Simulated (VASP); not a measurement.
# TlS (I4/mcm) in VASP: single point with LDA

Aim: the single point of TlS with LDA.

All numbers are computed with VASP 6.6.1; they aren't measurements. Logs are shortened: lines on timing, memory, paths and dates and some standing lists are left out, and cuts for length are marked.

### Step 1. The cell of the first run

It takes space group I4/mcm (No. 140, tetragonal). Conventional cell: a = 7.786 Å, b = 7.786 Å, c = 6.800 Å, α = 90.00°, β = 90.00°, γ = 90.00°. Within 3.4 Å of Tl (site symmetry -42m) lie 4 S at 2.60 Å and 2 Tl at 3.40 Å. Tl (site symmetry 422) has 8 S at 3.33 Å and 6 Tl at 3.40 to 3.89 Å within 4.4 Å. S (site symmetry m2m) has 6 Tl at 2.60 to 3.33 Å within 3.4 Å.

### Step 2. Single point, LDA

File INCAR:

```
SYSTEM = TlS
PREC = Accurate ; ENCUT = 520
EDIFF = 1E-6 ; ISMEAR = 0
SIGMA = 0.01 ; LREAL = .FALSE.
LASPH = .TRUE. ; NELM = 80
ALGO = Normal ; ISIF = 2
LWAVE = .FALSE. ; LCHARG = .FALSE.
NBANDS = 48 ; LUSENCCL = .FALSE.
```

File KPOINTS:

```
Automatic mesh
0
G
  2 2 2
  0 0 0
```

File POSCAR:

```
TlS
1.0
   -3.8930000000      3.8930000000      3.4000000000
    3.8930000000     -3.8930000000      3.4000000000
    3.8930000000      3.8930000000     -3.4000000000
Tl S
4 4
Direct
    0.7500000000      0.2500000000      0.5000000000
    0.2500000000      0.7500000000      0.5000000000
    0.2500000000      0.2500000000      0.0000000000
    0.7500000000      0.7500000000      0.0000000000
    0.6790000000      0.1790000000      0.8580000000
    0.1790000000      0.3210000000      0.5000000000
    0.3210000000      0.8210000000      0.1420000000
    0.8210000000      0.6790000000      0.5000000000
```

Potentials or basis: VASP PAW LDA potentials, release 64 (Tl_d, S).

The run is started by

```
> cat potpaw_LDA.64/Tl_d/POTCAR potpaw_LDA.64/S/POTCAR > POTCAR
> mpirun -np 1 vasp_std > vasp.out
```

OUTCAR:

```text
SYSTEM = TlS
   PREC = Accurate
   ENCUT = 520
   EDIFF = 1E-6
   ISMEAR = 0
   LREAL = .FALSE.
   LASPH = .TRUE.
   NELM = 80
   ISIF = 2

 ion  position               nearest neighbor table
   1  0.750  0.250  0.500-   5 2.60   7 2.60   6 2.60   8 2.60   2 3.40   2 3.40   4 3.89   4 3.89
                             3 3.89   3 3.89
   2  0.250  0.750  0.500-   7 2.60   5 2.60   6 2.60   8 2.60   1 3.40   1 3.40   4 3.89   3 3.89
                             4 3.89   3 3.89
   3  0.250  0.250  0.000-   7 3.33   5 3.33   8 3.33   8 3.33   6 3.33   6 3.33   7 3.33   5 3.33
                             4 3.40   4 3.40   2 3.89   1 3.89   1 3.89   2 3.89
   4  0.750  0.750  0.000-   7 3.33   5 3.33   6 3.33   6 3.33   8 3.33   8 3.33   5 3.33   7 3.33
                             3 3.40   3 3.40   1 3.89   2 3.89   1 3.89   2 3.89
   5  0.679  0.179  0.858-   1 2.60   2 2.60   3 3.33   4 3.33   3 3.33   4 3.33
   6  0.179  0.321  0.500-   1 2.60   2 2.60   4 3.33   4 3.33   3 3.33   3 3.33
   7  0.321  0.821  0.142-   2 2.60   1 2.60   3 3.33   4 3.33   3 3.33   4 3.33
   8  0.821  0.679  0.500-   1 2.60   2 2.60   3 3.33   3 3.33   4 3.33   4 3.33

  LATTYP: Found a body centered tetragonal cell.
 ALAT       =     7.7860000000
 C/A-ratio  =     0.8733624454

  Lattice vectors:

 A1 = (  -3.8930000000,   3.8930000000,   3.4000000000)
 A2 = (   3.8930000000,  -3.8930000000,   3.4000000000)
 A3 = (   3.8930000000,   3.8930000000,  -3.4000000000)

Analysis of symmetry for initial positions (statically):
=====================================================================
 Subroutine PRICEL returns:
 Original cell was already a primitive cell.

 Routine SETGRP: Setting up the symmetry group for a
 body centered tetragonal supercell.

 Subroutine GETGRP returns: Found 16 space group operations
 (whereof  8 operations were pure point group operations)
 out of a pool of 16 trial point group operations.

The static configuration has the point symmetry C_4h.
 The point group associated with its full space group is D_4h.

Analysis of symmetry for dynamics (positions and initial velocities):
=====================================================================
 Subroutine PRICEL returns:
 Original cell was already a primitive cell.

 Routine SETGRP: Setting up the symmetry group for a
 body centered tetragonal supercell.

 Subroutine GETGRP returns: Found 16 space group operations
 (whereof  8 operations were pure point group operations)
 out of a pool of 16 trial point group operations.

The dynamic configuration has the point symmetry C_4h.
 The point group associated with its full space group is D_4h.

 Subroutine INISYM returns: Found 16 space group operations
 (whereof  8 operations are pure point group operations),
 and found     1 'primitive' translations

----------------------------------------------------------------------------------------

                                     Primitive cell

  volume of cell :     206.1141

  direct lattice vectors                    reciprocal lattice vectors
    -3.893000000  3.893000000  3.400000000     0.000000000  0.128435654  0.147058824
     3.893000000 -3.893000000  3.400000000     0.128435654  0.000000000  0.147058824
     3.893000000  3.893000000 -3.400000000     0.128435654  0.128435654  0.000000000

  length of vectors
     6.470772597  6.470772597  6.470772597     0.195248597  0.195248597  0.181635443

  position of ions in fractional coordinates (direct lattice)
     0.750000000  0.250000000  0.500000000
     0.250000000  0.750000000  0.500000000
     0.250000000  0.250000000  0.000000000
     0.750000000  0.750000000  0.000000000
     0.679000000  0.179000000  0.858000000
     0.179000000  0.321000000  0.500000000
     0.321000000  0.821000000  0.142000000
     0.821000000  0.679000000  0.500000000

  ion indices of the primitive-cell ions
   primitive index   ion index
                 1           1
                 2           2
                 3           3
                 4           4
                 5           5
                 6           6
                 7           7
                 8           8

----------------------------------------------------------------------------------------

 KPOINTS: Automatic mesh

Automatic generation of k-mesh.
 Grid dimensions read from file:
 generate k-points for:    2    2    2

 Generating k-lattice:

  Cartesian coordinates                     Fractional coordinates (reciprocal lattice)
     0.000000000  0.064217827  0.073529412     0.500000000  0.000000000  0.000000000
     0.064217827  0.000000000  0.073529412     0.000000000  0.500000000  0.000000000
     0.064217827  0.064217827  0.000000000     0.000000000  0.000000000  0.500000000

  Length of vectors
     0.097624299  0.097624299  0.090817722

  Shift w.r.t. Gamma in fractional coordinates (k-lattice)
     0.000000000  0.000000000  0.000000000

 Subroutine IBZKPT returns following result:
 ===========================================

 Found      4 irreducible k-points:

 Following reciprocal coordinates:
            Coordinates               Weight
  0.000000  0.000000  0.000000      1.000000
  0.500000  0.000000  0.000000      4.000000
  0.500000  0.500000  0.000000      2.000000
  0.500000  0.500000  0.500000      1.000000
   k-points           NKPTS =      4   k-points in BZ     NKDIM =      4   number of bands    NBANDS=     48
   number of dos      NEDOS =    301   number of ions     NIONS =      8
   total plane-waves  NPLWV = 110592
   dimension x,y,z NGX =    48 NGY =   48 NGZ =   48
   dimension x,y,z NGXF=    96 NGYF=   96 NGZF=   96
   ions per type =               4   4
   NGX,Y,Z   is equivalent  to a cutoff of  12.33, 12.33, 12.33 a.u.
   NGXF,Y,Z  is equivalent  to a cutoff of  24.66, 24.66, 24.66 a.u.
 SYSTEM =  TlS
   PREC   = accura    normal or accurate (medium, high low for compatibility)
   ISTART =      0    job   : 0-new  1-cont  2-samecut
   ICHARG =      2    charge: 1-file 2-atom 10-const
   ISPIN  =      1    spin polarized calculation?
   LNONCOLLINEAR =      F non collinear calculations
   LSORBIT =      F    spin-orbit coupling
   LASPH  =      T    aspherical Exc in radial PAW
   ENCUT  =  520.0 eV  38.22 Ry    6.18 a.u.  12.03 12.03 12.03*2*pi/ulx,y,z
   NELM   =     80;   NELMIN=  2; NELMDL= -5     # of ELM steps
   EDIFF  = 0.1E-05   stopping-criterion for ELM
   LREAL  =      F    real-space projection
   EDIFFG = 0.1E-04   stopping-criterion for IOM
   NSW    =      0    number of steps for IOM
   IBRION =     -1    ionic relax: 0-MD 1-quasi-New 2-CG
   NFREE  =      0    steps in history (QN), initial steepest desc. (CG)
   ISIF   =      2    stress and relaxation
   ISYM   =      2    0-nonsym 1-usesym 2-fastsym
   POTIM  = 0.5000    time-step for ionic-motion
   TEBEG  =    0.0;   TEEND  =   0.0 temperature during run
   PSTRESS=    0.0 pullay stress
   NELECT =      76.0000    total number of electrons
   NUPDOWN=      -1.0000    fix difference up-down
   EMIN   =  10.00;   EMAX   =-10.00  energy-range for DOS
   EFERMI =   0.00;   METHOD = LEGACY
   ISMEAR =     0;   SIGMA  =   0.01  broadening in eV -4-tet -1-fermi 0-gaus
   EFERMI_NEDOS =   21; number of points for ismear=-14 and -15
   IALGO  =     38    algorithm
   IMIX   =      4    mixing-type and parameters
     AMIX     =   0.40;   BMIX     =  1.00
     AMIX_MAG =   1.60;   BMIX_MAG =  1.00
  volume/ion in A,a.u.               =      25.76       173.87
  Fermi-wavevector in a.u.,A,eV,Ry     =   1.173933  2.218412 18.750456  1.378120
  Thomas-Fermi vector in A             =   2.310339
   LORBIT       =      0    0 simple, 1 ext, 2 COOP (PROOUT), +10 PAW based schemes
   GGA     = CA    functional components
   LHFCALC =     F    Hartree Fock is set to
   AEXX    =    0.0000 exact exchange contribution
   IVDW    =     0    specifies the selected vdW correction
   LEPSILON=     F    determine dielectric tensor
   LRPA    =     F    only Hartree local field effects (RPA)
 non-spin polarized calculation
 Gauss-broadening in eV      SIGMA  =   0.01
  energy-cutoff  :      520.00
  volume of cell :      206.11
 maximum number of plane-waves:      5577
   NGX = 25   NGY = 25   NGZ = 25

 number of electron      75.9999999 magnetization

 Free energy of the ion-electron system (eV)
  ---------------------------------------------------
  ext. energy  EPLUGINS =         0.00000000
  ---------------------------------------------------
  free energy    TOTEN  =       -31.85872112 eV

  energy without entropy =      -31.85872112  energy(sigma->0) =      -31.85872112

 E-fermi :   4.7354     XC(G=0):  -9.9625

 val. band max:        4.6915586283   @ k =   0.5000   0.5000   0.5000
 cond. band min:       5.3089875834   @ k =   0.5000   0.5000   0.5000
 fundamental gap:      0.6174289552
 Fermi energy:         4.7354376813

 k-point     1 :       0.0000    0.0000    0.0000
  band No.  band energies     occupation
      1      -8.6586      2.00000
      2      -8.2084      2.00000
      3      -8.2084      2.00000
      4      -8.1018      2.00000
      5      -7.0072      2.00000
      6      -6.7689      2.00000
[... 40 lines left out ...]
     47       9.6235      0.00000
     48      10.5811      0.00000

 k-point     2 :       0.5000    0.0000    0.0000
  band No.  band energies     occupation
      1      -8.2439      2.00000
      2      -8.2439      2.00000
      3      -8.1298      2.00000
      4      -8.1298      2.00000
      5      -6.8289      2.00000
      6      -6.8289      2.00000
[... 40 lines left out ...]
     47       9.2839      0.00000
     48       9.2839      0.00000

 k-point     3 :       0.5000    0.5000    0.0000
  band No.  band energies     occupation
      1      -8.3921      2.00000
      2      -8.2964      2.00000
      3      -8.1869      2.00000
      4      -8.0057      2.00000
      5      -6.9255      2.00000
      6      -6.7847      2.00000
[... 40 lines left out ...]
     47       9.6909      0.00000
     48       9.6933      0.00000

 k-point     4 :       0.5000    0.5000    0.5000
  band No.  band energies     occupation
      1      -8.2524      2.00000
      2      -8.2524      2.00000
      3      -8.1259      2.00000
      4      -7.9788      2.00000
      5      -6.8759      2.00000
      6      -6.8103      2.00000
[... 40 lines left out ...]
     47       9.6038      0.00000
     48       9.6038      0.00000

------------------------ aborting loop because EDIFF is reached ----------------------------------------

  FORCE on cell =-STRESS in cart. coord.  units (eV):
  Direction    XX          YY          ZZ          XY          YZ          ZX
  --------------------------------------------------------------------------------------
  -------------------------------------------------------------------------------------
  Total       -3.7835724     -3.7835724     -4.2328539      0.0000000      0.0000000      0.0000000
  in kB      -29.4106695    -29.4106695    -32.9030491      0.0000000      0.0000000      0.0000000
  external PRESSURE =     -30.5747960 kB  Pullay stress =       0.0000000 kB

 VOLUME and BASIS-vectors are now :
 -----------------------------------------------------------------------------
  energy-cutoff  :      520.00
  volume of cell :      206.11
      direct lattice vectors                 reciprocal lattice vectors
    -3.893000000  3.893000000  3.400000000     0.000000000  0.128435654  0.147058824
     3.893000000 -3.893000000  3.400000000     0.128435654  0.000000000  0.147058824
     3.893000000  3.893000000 -3.400000000     0.128435654  0.128435654  0.000000000

 POSITION                                       TOTAL-FORCE (eV/Angst)
 -----------------------------------------------------------------------------------
      0.00000      3.89300      1.70000         0.000000      0.000000      0.000000
      3.89300      0.00000      1.70000         0.000000      0.000000     -0.000000
      0.00000      0.00000      1.70000         0.000000     -0.000000      0.000000
      0.00000      0.00000      5.10000         0.000000      0.000000      0.000000
      1.39369      5.28669      0.00000        -0.319093     -0.319093      0.000000
      2.49931      1.39369      0.00000         0.319093     -0.319093      0.000000
      2.49931     -1.39369      3.40000         0.319093      0.319093     -0.000000
      1.39369      2.49931      3.40000        -0.319093      0.319093      0.000000
 -----------------------------------------------------------------------------------
    total drift:                               -0.000000      0.000000      0.000000

  FREE ENERGIE OF THE ION-ELECTRON SYSTEM (eV)
  ---------------------------------------------------
  free  energy   TOTEN  =       -31.8587211201 eV

  energy  without entropy=      -31.8587211201  energy(sigma->0) =      -31.85872112
```

It used 17 s of CPU time on 1 × NVIDIA H100 80GB with 1 thread of AMD EPYC 7R13 Processor (Zen 3) (shared host).

What came out:

* Free energy: -31.8587 eV
* Pressure: -3.1 GPa
* Largest force: 0.451 eV/Å
* Band gap on the k mesh: 0.62 eV, direct

Forces on the atoms (eV/Å):
```
Tl   0.000  0.000  0.000
Tl   0.000  0.000  0.000
Tl   0.000  0.000  0.000
Tl   0.000  0.000  0.000
S   -0.319 -0.319  0.000
S    0.319 -0.319  0.000
S    0.319  0.319  0.000
S   -0.319  0.319  0.000
```

Stress tensor (GPa, compression positive):
```
-2.94  0.00  0.00
 0.00 -2.94  0.00
 0.00  0.00 -3.29
```

Caveat: the k points lie up to 0.61 Å⁻¹ apart; spin-orbit coupling is left out, which moves the levels of the heavy elements.
